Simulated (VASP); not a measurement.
# ZrO2: what each functional gives, and what it costs, part 5 of 5

Wanted: bands and gap of ZrO2 from one functional after another. The start is a cell from a database of measured crystal structures.

VASP 6.6.1, plane waves and PAW; the level of theory is named at each step.

So far, least gap on mesh and path (eV): step 2 (bands, level LDA, k 3×3×3) 3.58; step 4 (bands, level r2SCAN, k 3×3×3) 4.19; step 5 (bands, level TB-mBJ, k 3×3×3) 4.67; step 6 (bands, level AM05, k 3×3×3) 3.65; step 7 (bands, level LAK, k 3×3×3) 4.32.

### 10. Bands with PBE + SOC

This step: PBE, spin-orbit coupling; plane waves and PAW (Zr_sv, O) (VASP 6.6.1).

Spin-orbit coupling needs spinors and the noncollinear program, where each band holds one electron.

Contents of INCAR:

```
SYSTEM = ZrO2
PREC = Accurate
ENCUT = 520
EDIFF = 1E-06
NELM = 100
ISMEAR = 0
SIGMA = 0.02
LREAL = .FALSE.
ALGO = Normal
GGA = PE
LNONCOLLINEAR = .TRUE.
MAGMOM = 0 0 0 0 0 0 0 0 0 0 0 0 0 0 0 0 0 0 0 0 0 0 0 0 0 0 0 0 0 0 0 0 0 0 0 0
NBANDS = 120
GGA_COMPAT = .FALSE.
LASPH = .TRUE.
LSORBIT = .TRUE.
LMAXMIX = 4
LORBIT = 11
LWAVE = .FALSE.
LCHARG = .FALSE.
KPAR = 8
```

Contents of POSCAR:

```
ZrO2
1.0
    5.1462000000      0.0000000000      0.0000000000
    0.0000000000      5.2082000000      0.0000000000
   -0.8543355407      0.0000000000      5.2463940982
Zr O
4 8
Direct
    0.2754000000      0.0395000000      0.2083000000
    0.7246000000      0.5395000000      0.2917000000
    0.7246000000      0.9605000000      0.7917000000
    0.2754000000      0.4605000000      0.7083000000
    0.0700000000      0.3317000000      0.3447000000
    0.9300000000      0.8317000000      0.1553000000
    0.9300000000      0.6683000000      0.6553000000
    0.0700000000      0.1683000000      0.8447000000
    0.4496000000      0.7569000000      0.4792000000
    0.5504000000      0.2569000000      0.0208000000
    0.5504000000      0.2431000000      0.5208000000
    0.4496000000      0.7431000000      0.9792000000
```

Contents of KPOINTS:

```
Automatic mesh
0
Gamma
4 4 4
0 0 0
```

Contents of KPOINTS_OPT:

```
Line mode
12
Line-mode
Reciprocal
  0.00000000   0.00000000   0.00000000 GAMMA
  0.00000000   0.00000000   0.50000000 Y

  0.00000000   0.00000000   0.50000000 Y
 -0.43339257   0.00000000   0.57194875 H

 -0.43339257   0.00000000   0.57194875 H
 -0.50000000   0.00000000   0.50000000 C

 -0.50000000   0.00000000   0.50000000 C
 -0.50000000   0.50000000   0.50000000 E

 -0.50000000   0.50000000   0.50000000 E
 -0.56660743   0.50000000   0.42805125 M1

 -0.56660743   0.50000000   0.42805125 M1
 -0.50000000   0.50000000   0.00000000 A

 -0.50000000   0.50000000   0.00000000 A
 -0.50000000   0.00000000   0.00000000 X

 -0.50000000   0.00000000   0.00000000 X
 -0.56660743   0.00000000   0.42805125 H1

 -0.43339257   0.50000000   0.57194875 M
  0.00000000   0.50000000   0.50000000 D

  0.00000000   0.50000000   0.50000000 D
  0.00000000   0.50000000   0.00000000 Z

  0.00000000   0.00000000   0.50000000 Y
  0.00000000   0.50000000   0.50000000 D
```

Potentials, in the order of the species: Zr_sv and O (PBE family, release 64).

Started as:

```bash
> mpirun -np 8 vasp_ncl
```

Log:

```text
[banner, memory and clock lines left out]
running    8 mpi-ranks, on    1 nodes
[...]
[... a notice as in an earlier step ...]

 LDA part: xc-table for (Slater+PW92), standard interpolation
 POSCAR, INCAR and KPOINTS ok, starting setup
[...]
entering main loop
       N       E                     dE             d eps       ncg     rms          rms(c)
DAV:   1     0.981216211787E+03    0.98122E+03   -0.53610E+04  7200   0.164E+03
DAV:   2    -0.464026064952E+02   -0.10276E+04   -0.98439E+03  8528   0.472E+02
DAV:   3    -0.131962700628E+03   -0.85560E+02   -0.85023E+02  8992   0.130E+02
DAV:   4    -0.138683551950E+03   -0.67209E+01   -0.67134E+01 11784   0.288E+01
[...]
DAV:  14    -0.115312242933E+03    0.25805E-06   -0.79922E-05  9032   0.436E-02    0.162E-02
DAV:  15    -0.115312243554E+03   -0.62158E-06   -0.18309E-05  7768   0.202E-02    0.759E-03
DAV:  16    -0.115312243742E+03   -0.18818E-06   -0.12662E-06  6264   0.563E-03
   1 F= -.11531224E+03 E0= -.11531224E+03  d E =-.123576E-43  mag=     0.0000     0.0000     0.0000
 Start KPOINTS_OPT (optional k-point list driver)
k-point batch [1-30\132]
       N       E                     dE             ncg
DAV:   1     0.794095310266E+04   -0.35708E+05     7200
DAV:   2    -0.210920828970E+05   -0.29033E+05     8008
DAV:   3    -0.239254563624E+05   -0.28334E+04    10000
DAV:   4    -0.241524141487E+05   -0.22696E+03    11584
[...]
DAV:   8    -0.241696351949E+05   -0.59172E-03     9880
DAV:   9    -0.241696352140E+05   -0.19169E-04     7752
DAV:  10    -0.241696352146E+05   -0.56928E-06     5632
[...]
k-point batch [121-132\132]
       N       E                     dE             ncg
DAV:   1     0.409124301460E+05   -0.19983E+05     2880
DAV:   2     0.292279804990E+05   -0.11684E+05     3192
DAV:   3     0.280826611639E+05   -0.11453E+04     3976
DAV:   4     0.279925421151E+05   -0.90119E+02     4552
[...]
DAV:   8     0.279857014970E+05   -0.20770E-03     3976
DAV:   9     0.279857014905E+05   -0.65204E-05     3184
DAV:  10     0.279857014903E+05   -0.18775E-06     2128
```

The job ended after 11 min (8 MPI ranks of AMD EPYC 9R14 (Zen 4), shared host; peak memory 11 GiB; 79 min of CPU time).

OUTCAR, selected parts (step 10):

```text
  Total        5.0899601      4.9261730      4.7844057      0.0000000      0.0000000      0.0096924
  in kB       57.9948913     56.1287040     54.5134111      0.0000000      0.0000000      0.1104351
  external PRESSURE =      56.2123355 kB  Pullay stress =       0.0000000 kB

 POSITION                                       TOTAL-FORCE (eV/Angst)
 -----------------------------------------------------------------------------------
      1.23931      0.20572      1.09282         0.196125      0.079633      0.154896
      3.47973      2.80982      1.53037        -0.196125      0.079633     -0.154896
      3.05256      5.00248      4.15357        -0.196125     -0.079633     -0.154896
      0.81214      2.39838      3.71602         0.196125     -0.079633      0.154896
      0.06574      1.72756      1.80843        -0.114407      0.061038     -0.049057
      4.65329      4.33166      0.81477         0.114407      0.061038      0.049057
      4.22612      3.48064      3.43796         0.114407     -0.061038      0.049057
     -0.36142      0.87654      4.43163        -0.114407     -0.061038     -0.049057
      1.90433      3.94209      2.51407        -0.070921      0.039967     -0.020976
      2.81470      1.33799      0.10912         0.070921      0.039967      0.020976
      2.38753      1.26611      2.73232         0.070921     -0.039967      0.020976
      1.47717      3.87021      5.13727        -0.070921     -0.039967     -0.020976
 -----------------------------------------------------------------------------------
    total drift:                                0.000000      0.000000     -0.000000

  FREE ENERGIE OF THE ION-ELECTRON SYSTEM (eV)
  ---------------------------------------------------
[...]
1       -0.000  -0.000   0.000   0.000
    2        0.000   0.000  -0.000  -0.000
    3       -0.000  -0.000   0.000   0.000
    4        0.000   0.000  -0.000  -0.000
    5        0.000   0.000   0.000   0.000
    6       -0.000  -0.000   0.000  -0.000
    7        0.000   0.000   0.000   0.000
    8       -0.000  -0.000   0.000  -0.000
    9       -0.000  -0.000   0.000  -0.000
   10        0.000   0.000   0.000   0.000
   11       -0.000  -0.000   0.000  -0.000
   12        0.000   0.000   0.000   0.000
--------------------------------------------------
tot         -0.000  -0.000   0.000   0.000

 magnetization (y)
# of ion       s       p       d       tot
------------------------------------------
    1       -0.000   0.000   0.000   0.000
    2       -0.000   0.000   0.000   0.000
    3       -0.000   0.000   0.000   0.000
    4       -0.000   0.000   0.000   0.000
    5       -0.000  -0.000   0.000  -0.000
    6       -0.000  -0.000   0.000  -0.000
    7       -0.000  -0.000   0.000  -0.000
    8       -0.000  -0.000   0.000  -0.000
    9        0.000  -0.000   0.000  -0.000
   10        0.000  -0.000   0.000  -0.000
   11        0.000  -0.000   0.000  -0.000
   12        0.000  -0.000   0.000  -0.000
--------------------------------------------------
tot         -0.000  -0.000   0.000  -0.000

 magnetization (z)
# of ion       s       p       d       tot
------------------------------------------
    1       -0.000  -0.000   0.000  -0.000
    2        0.000   0.000  -0.000   0.000
    3       -0.000  -0.000   0.000  -0.000
    4        0.000   0.000  -0.000   0.000
    5       -0.000   0.000   0.000   0.000
    6        0.000  -0.000   0.000  -0.000
    7       -0.000   0.000   0.000   0.000
    8        0.000  -0.000   0.000  -0.000
    9        0.000   0.000   0.000   0.000
   10       -0.000  -0.000   0.000  -0.000
   11        0.000   0.000   0.000   0.000
   12       -0.000  -0.000   0.000  -0.000
--------------------------------------------------
tot         -0.000  -0.000   0.000  -0.000

[... 1 part as in an earlier step ...]

[... 2 further parts left out ...]
[key lines of the parts left out:]
E-fermi :   6.0792
```

The electronic bands at the labelled points (eV, zero at the valence-band top; v1 is the highest filled band, c1 the lowest empty one):

```
          point     v4     v3     v2     v1    c1    c2    c3    c4
              Γ  -0.18  -0.18   0.00   0.00  4.05  4.05  4.39  4.39
0.45 of the way  -0.33  -0.33  -0.19  -0.19  4.11  4.11  4.41  4.41
              Y  -0.44  -0.44  -0.44  -0.44  4.30  4.30  4.30  4.30
0.45 of the way  -0.49  -0.49  -0.35  -0.35  4.04  4.04  4.20  4.20
              H  -0.58  -0.58  -0.32  -0.32  3.83  3.83  4.00  4.00
0.45 of the way  -0.54  -0.54  -0.38  -0.38  3.86  3.86  3.95  3.95
              C  -0.46  -0.46  -0.46  -0.46  3.90  3.90  3.90  3.90
0.45 of the way  -0.59  -0.59  -0.59  -0.59  3.96  3.96  3.96  3.96
              E  -0.69  -0.69  -0.66  -0.66  4.15  4.15  4.16  4.16
0.45 of the way  -0.68  -0.68  -0.66  -0.66  4.15  4.15  4.16  4.16
             M1  -0.67  -0.67  -0.65  -0.65  4.16  4.16  4.17  4.17
0.45 of the way  -0.66  -0.66  -0.65  -0.65  4.26  4.26  4.27  4.27
              A  -0.54  -0.54  -0.54  -0.54  4.35  4.35  4.35  4.35
0.45 of the way  -0.60  -0.60  -0.38  -0.38  4.04  4.04  4.22  4.22
              X  -0.42  -0.42  -0.08  -0.08  3.70  3.70  4.59  4.59
0.45 of the way  -0.46  -0.46  -0.05  -0.05  3.72  3.72  4.37  4.37
             H1  -0.58  -0.58  -0.32  -0.32  3.83  3.83  4.00  4.00
      jump to M  -0.67  -0.67  -0.65  -0.65  4.16  4.16  4.17  4.17
0.45 of the way  -0.61  -0.61  -0.59  -0.59  4.19  4.19  4.20  4.20
              D  -0.63  -0.63  -0.60  -0.60  4.39  4.39  4.41  4.41
0.45 of the way  -0.52  -0.52  -0.51  -0.51  4.48  4.48  4.49  4.49
              Z  -0.40  -0.40  -0.40  -0.40  4.58  4.58  4.58  4.58
      jump to Y  -0.44  -0.44  -0.44  -0.44  4.30  4.30  4.30  4.30
0.55 of the way  -0.58  -0.58  -0.58  -0.58  4.31  4.31  4.33  4.33
              D  -0.63  -0.63  -0.60  -0.60  4.39  4.39  4.41  4.41
```

Of the projections kept (Zr, O), the largest for each band there; the rest of the weight can lie on other orbitals:

```
point      v4      v3      v2      v1       c1       c2       c3       c4
    Γ  O 0.96  O 0.96  O 1.00  O 1.00  Zr 0.96  Zr 0.96  Zr 0.98  Zr 0.98
    Y  O 0.95  O 0.95  O 0.96  O 0.96  Zr 0.85  Zr 0.85  Zr 0.85  Zr 0.85
    H  O 0.92  O 0.92  O 0.96  O 0.96  Zr 0.88  Zr 0.88  Zr 0.90  Zr 0.90
    C  O 0.95  O 0.95  O 0.95  O 0.95  Zr 0.89  Zr 0.89  Zr 0.89  Zr 0.89
    E  O 0.93  O 0.93  O 0.93  O 0.93  Zr 0.85  Zr 0.85  Zr 0.85  Zr 0.85
   M1  O 0.93  O 0.93  O 0.93  O 0.93  Zr 0.84  Zr 0.84  Zr 0.85  Zr 0.85
```

The gap is 3.70 eV, indirect, from Γ to X. That is the gap of PBE again, on another mesh; this run took 6.6 times the core time.

### 11. The ladder as a table

This step: ladder of functionals on one cell; plane waves and PAW (VASP 6.6.1).

This step runs nothing: it gathers the runs above.

A gap of 0 means none; cost is the wall time of each run, as given at its step, times its ranks, without the set-up around it. Results by level, by row:

```
    level  gap (eV)  least direct gap (eV)  pressure (GPa)  cost (core minutes)
      LDA      3.58                  3.633           -5.59                 13.2
      PBE       3.7                  3.751            5.62                 13.6
   r2SCAN     4.188                  4.236            2.16                 37.9
   TB-mBJ     4.672                  4.721               -                 23.1
     AM05     3.649                  3.702           -0.84                 15.1
      LAK      4.32                  4.365            7.89                 42.7
PBE + SOC     3.698                   3.75            5.62                 89.5
```

### 12. Outcome

```json
{
  "gap, LDA": "3.58 eV",
  "gap, PBE": "3.70 eV",
  "gap, r2SCAN": "4.19 eV",
  "gap, TB-mBJ": "4.67 eV",
  "gap, AM05": "3.65 eV",
  "gap, LAK": "4.32 eV",
  "gap, PBE + SOC": "3.70 eV"
}
```

**Reading.** For ZrO2, without spin-orbit coupling, the functional decides between a gap of 3.58 eV (LDA) and 4.67 eV (TB-mBJ), while across these levels the cost spans a factor of 3.2. Spin-orbit coupling changes the PBE gap by -0.00 eV (the two runs use different meshes). All levels use one geometry, and one mesh but for spin-orbit runs, kept coarse to afford the hybrids, so no gap here is fully converged. Costs come from a shared host. Not obtained: HSE06, because the run hit its time limit. These are single-particle gaps of a static lattice, without excitons or temperature.

[Lines on the potential files, build, host, timing and source positions are cut from VASP's logs without a mark.]

[Logs are printed without paths, hosts, clocks, repeated set-up lines and the standing remarks that a program may print on its own settings, such as how far it seeks lower states.]

[Hosts, paths, dates, database ids (printed as entryN), source tags and the programs' standing remarks are cut or masked in the printed files.]

[A measured line is paired with the nearest computed mode of its activity, which favours agreement.]

[In band tables of VASP the shares of atoms and orbitals are scaled to a sum of 1 inside the atoms' spheres.]
